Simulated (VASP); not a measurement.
# Cr2Co (Fd-3m) in VASP: reference runs, part 2 of 2

VASP 6.6.1. Earlier steps stand in the parts before.

### Step 3. Single point, PBE, collinear spin, ferromagnetic start (atoms moved at random, drawn with an rms of 0.05 Å)

File INCAR:

```
SYSTEM = Cr2Co
ALGO = Normal
EDIFF = 1E-7
ENCUT = 520
GGA = PE
ISIF = 2
ISMEAR = -1
ISPIN = 2
LASPH = .True.
LCHARG = .False.
LMAXMIX = 4
LORBIT = 11
LREAL = .False.
LWAVE = .False.
MAGMOM = 2 2 3 3 3 3
NBANDS = 46
NELM = 120
PREC = Accurate
SIGMA = 0.05
```

File KPOINTS:

```
k-points
0
Gamma
  7 7 7
  0 0 0
```

File POSCAR:

```
Cr2Co
1.0
    0.0000000000      3.2690880000      3.2690880000
    3.2690880000      0.0000000000      3.2690880000
    3.2690880000      3.2690880000      0.0000000000
Co Cr
2 4
Direct
   -0.0002950000     -0.0066220000      0.0037630000
    0.2559240000      0.2452730000      0.2409560000
    0.6078190000      0.6312690000      0.6183130000
    0.1149580000      0.6318150000      0.6283080000
    0.6299320000      0.1448550000      0.6088300000
    0.6283410000      0.6208680000      0.1233160000
```

Potentials or basis: VASP PAW PBE potentials, release 64 (Co, Cr_pv).

Command:

```console
> cat potpaw_PBE.64/Co/POTCAR potpaw_PBE.64/Cr_pv/POTCAR > POTCAR
> mpirun -np 1 vasp_std > vasp.out
```

OUTCAR:

```text
SYSTEM = Cr2Co
   EDIFF = 1E-7
   ENCUT = 520
   GGA = PE
   ISIF = 2
   ISMEAR = -1
   ISPIN = 2
   LASPH = .True.
   LORBIT = 11
   LREAL = .False.
   NELM = 120
   PREC = Accurate

 ion  position               nearest neighbor table
   1  1.000  0.993  0.004-   3 2.67   4 2.68   5 2.69   4 2.69   6 2.70   3 2.70   6 2.71   6 2.71
                             5 2.72   4 2.74   5 2.78   3 2.79   2 2.81   2 2.81   2 2.82   2 2.88
   2  0.256  0.245  0.241-   3 2.65   5 2.67   3 2.68   5 2.69   6 2.69   4 2.69   4 2.70   6 2.71
                             6 2.72   5 2.73   4 2.77   3 2.78   1 2.81   1 2.81   1 2.82   1 2.88
   3  0.608  0.631  0.618-   5 2.22   4 2.25   6 2.27   6 2.36   4 2.37   5 2.41   2 2.65   1 2.67
                             2 2.68   1 2.70   2 2.78   1 2.79
   4  0.115  0.632  0.628-   3 2.25   6 2.27   5 2.31   5 2.32   6 2.35   3 2.37   1 2.68   1 2.69
                             2 2.69   2 2.70   1 2.74   2 2.77
   5  0.630  0.145  0.609-   3 2.22   6 2.22   4 2.31   4 2.32   6 2.40   3 2.41   2 2.67   1 2.69
                             2 2.69   1 2.72   2 2.73   1 2.78
   6  0.628  0.621  0.123-   5 2.22   3 2.27   4 2.27   4 2.35   3 2.36   5 2.40   2 2.69   1 2.70
                             2 2.71   1 2.71   1 2.71   2 2.72

  LATTYP: Found a face centered cubic cell.
 ALAT       =     6.5381760000

  Lattice vectors:

 A1 = (   0.0000000000,   3.2690880000,   3.2690880000)
 A2 = (   3.2690880000,   0.0000000000,   3.2690880000)
 A3 = (   3.2690880000,   3.2690880000,   0.0000000000)

Analysis of symmetry for initial positions (statically):
=====================================================================
 Subroutine PRICEL returns:
 Original cell was already a primitive cell.

 Routine SETGRP: Setting up the symmetry group for a
 face centered cubic supercell.

 Subroutine GETGRP returns: Found  1 space group operations
 (whereof  1 operations were pure point group operations)
 out of a pool of 48 trial point group operations.

The static configuration has the point symmetry C_1 .

Analysis of symmetry for dynamics (positions and initial velocities):
=====================================================================
 Subroutine PRICEL returns:
 Original cell was already a primitive cell.

 Routine SETGRP: Setting up the symmetry group for a
 face centered cubic supercell.

 Subroutine GETGRP returns: Found  1 space group operations
 (whereof  1 operations were pure point group operations)
 out of a pool of 48 trial point group operations.

The dynamic configuration has the point symmetry C_1 .

Analysis of structural, dynamic, and magnetic symmetry:
=====================================================================
 Subroutine PRICEL returns:
 Original cell was already a primitive cell.

 Routine SETGRP: Setting up the symmetry group for a
 face centered cubic supercell.

 Subroutine GETGRP returns: Found  1 space group operations
 (whereof  1 operations were pure point group operations)
 out of a pool of 48 trial point group operations.

The overall configuration has the point symmetry C_1 .

 Subroutine INISYM returns: Found  1 space group operations
 (whereof  1 operations are pure point group operations),
 and found     1 'primitive' translations

----------------------------------------------------------------------------------------

                                     Primitive cell

[... 107 lines left out ...]
   TEBEG  =    0.0;   TEEND  =   0.0 temperature during run
   PSTRESS=    0.0 pullay stress
   NELECT =      66.0000    total number of electrons
   NUPDOWN=      -1.0000    fix difference up-down
   EMIN   =  10.00;   EMAX   =-10.00  energy-range for DOS
   EFERMI =   0.00;   METHOD = LEGACY
   ISMEAR =    -1;   SIGMA  =   0.05  broadening in eV -4-tet -1-fermi 0-gaus
   EFERMI_NEDOS =   21; number of points for ismear=-14 and -15
   IALGO  =     38    algorithm
   IMIX   =      4    mixing-type and parameters
     AMIX     =   0.40;   BMIX     =  1.00
     AMIX_MAG =   1.60;   BMIX_MAG =  1.00
  volume/ion in A,a.u.               =      11.65        78.59
  Fermi-wavevector in a.u.,A,eV,Ry     =   1.606274  3.035417 35.104596  2.580115
  Thomas-Fermi vector in A             =   2.702487
   LORBIT       =     11    0 simple, 1 ext, 2 COOP (PROOUT), +10 PAW based schemes
   GGA     = PE    functional components
   LHFCALC =     F    Hartree Fock is set to
   AEXX    =    0.0000 exact exchange contribution
   IVDW    =     0    specifies the selected vdW correction
   LEPSILON=     F    determine dielectric tensor
   LRPA    =     F    only Hartree local field effects (RPA)
 spin polarized calculation
  energy-cutoff  :      520.00
  volume of cell :       69.87
 maximum number of plane-waves:      1899
   NGX = 17   NGY = 17   NGZ = 17

 number of electron      66.0000000 magnetization      16.0000000

 number of electron      65.9999999 magnetization       0.8095308

 Free energy of the ion-electron system (eV)
  ---------------------------------------------------
  ext. energy  EPLUGINS =         0.00000000
  ---------------------------------------------------
  free energy    TOTEN  =       -50.40442077 eV

  energy without entropy =      -50.35722796  energy(sigma->0) =      -50.38082436

 E-fermi :  10.2347     XC(G=0): -13.3546

 val. band max:       10.2341144459   @ k =   0.2857   0.2857  -0.2857
 cond. band min:      10.2357405964   @ k =   0.2857   0.4286  -0.1429
 fundamental gap:      0.0016261505
 Fermi energy:        10.2347090484

 spin component 1

 k-point     1 :       0.0000    0.0000    0.0000
  band No.  band energies     occupation
      1     -33.8963      1.00000
      2     -33.2092      1.00000
      3     -33.2032      1.00000
      4     -33.1878      1.00000
      5     -32.9948      1.00000
      6     -32.9792      1.00000
[... 1141 lines left out ...]
     44      13.2773      0.00000
     45      14.0537      0.00000

 [... further k-points ...]

 spin component 2

 k-point     1 :       0.0000    0.0000    0.0000
  band No.  band energies     occupation
      1     -33.9171      1.00000
      2     -33.2287      1.00000
      3     -33.2202      1.00000
      4     -33.2070      1.00000
      5     -33.0119      1.00000
      6     -32.9974      1.00000
[... 1141 lines left out ...]
     44      13.2961      0.00000
     45      14.0900      0.00000

 [... further k-points ...]

 [bands above 45 left out]

------------------------ aborting loop because EDIFF is reached ----------------------------------------

  FORCE on cell =-STRESS in cart. coord.  units (eV):
  Direction    XX          YY          ZZ          XY          YZ          ZX
  --------------------------------------------------------------------------------------
  -------------------------------------------------------------------------------------
  Total       -0.2445090     -0.3013609     -0.3364294      0.1092486     -0.2309132     -0.0332418
  in kB       -5.6065491     -6.9101522     -7.7142673      2.5050524     -5.2947995     -0.7622285
  external PRESSURE =      -6.7436562 kB  Pullay stress =       0.0000000 kB

 VOLUME and BASIS-vectors are now :
 -----------------------------------------------------------------------------
  energy-cutoff  :      520.00
  volume of cell :       69.87
      direct lattice vectors                 reciprocal lattice vectors
     0.000000000  3.269088000  3.269088000    -0.152947856  0.152947856  0.152947856
     3.269088000  0.000000000  3.269088000     0.152947856 -0.152947856  0.152947856
     3.269088000  3.269088000  0.000000000     0.152947856  0.152947856 -0.152947856

 POSITION                                       TOTAL-FORCE (eV/Angst)
 -----------------------------------------------------------------------------------
      3.25974      3.28043      6.51556         0.023234     -0.092905      0.157344
      1.58953      1.62434      1.63846         0.210012      0.000001      0.043463
      4.08499      4.00833      4.05069         0.466602      0.699737      0.810330
      4.11945      2.42980      2.44127        -0.574621     -0.248026     -0.083866
      2.46386      4.04962      2.53285        -0.274878      0.387771     -1.113377
      2.43280      2.45723      4.08377         0.149651     -0.746577      0.186107
 -----------------------------------------------------------------------------------
    total drift:                                0.000250     -0.000056     -0.000077

  FREE ENERGIE OF THE ION-ELECTRON SYSTEM (eV)
  ---------------------------------------------------
  free  energy   TOTEN  =       -50.4044207659 eV

  energy  without entropy=      -50.3572279568  energy(sigma->0) =      -50.38082436

 total charge

# of ion       s       p       d       tot
------------------------------------------
    1        0.423   0.454   7.240   8.116
    2        0.427   0.458   7.233   8.118
    3        0.464   6.390   4.374  11.229
    4        0.463   6.389   4.366  11.218
    5        0.463   6.391   4.375  11.230
    6        0.464   6.392   4.372  11.228
--------------------------------------------------
tot          2.706  26.474  31.959  61.139

 magnetization (x)

# of ion       s       p       d       tot
------------------------------------------
    1        0.001  -0.004   0.282   0.279
    2        0.003  -0.002   0.707   0.709
    3       -0.004  -0.008  -0.016  -0.028
    4       -0.003  -0.009   0.004  -0.008
    5       -0.004  -0.009  -0.029  -0.041
    6       -0.004  -0.009  -0.033  -0.046
--------------------------------------------------
tot         -0.011  -0.040   0.916   0.864
```

Wall time 43 min (1 thread of Intel Xeon Platinum 8259CL at 2.50GHz (Skylake/Cascade Lake), shared host); peak memory 0.81 GiB.

What came out:

```
Free energy                                           : -50.4044 eV
Pressure                                              : -0.7 GPa
Largest force                                         : 1.211 eV/Å
Band gap on the k mesh                                : none (metal or under the smearing width)
Net moment                                            : 0.81 μB per cell
Site moments                                          : Co +0.28, +0.71; Cr -0.03, -0.01, -0.04, -0.05 μB
Valence electrons inside the program's atomic spheres : Co 8.12; Cr 11.23, 11.22
```

Forces in eV/Å, atoms in the order of the input:
```
Co   0.023 -0.093  0.157
Co   0.210  0.000  0.043
Cr   0.467  0.700  0.810
Cr  -0.575 -0.248 -0.084
Cr  -0.275  0.388 -1.113
Cr   0.150 -0.747  0.186
```

Stress tensor (GPa, compression positive):
```
-0.56  0.25 -0.08
 0.25 -0.69 -0.53
-0.08 -0.53 -0.77
```
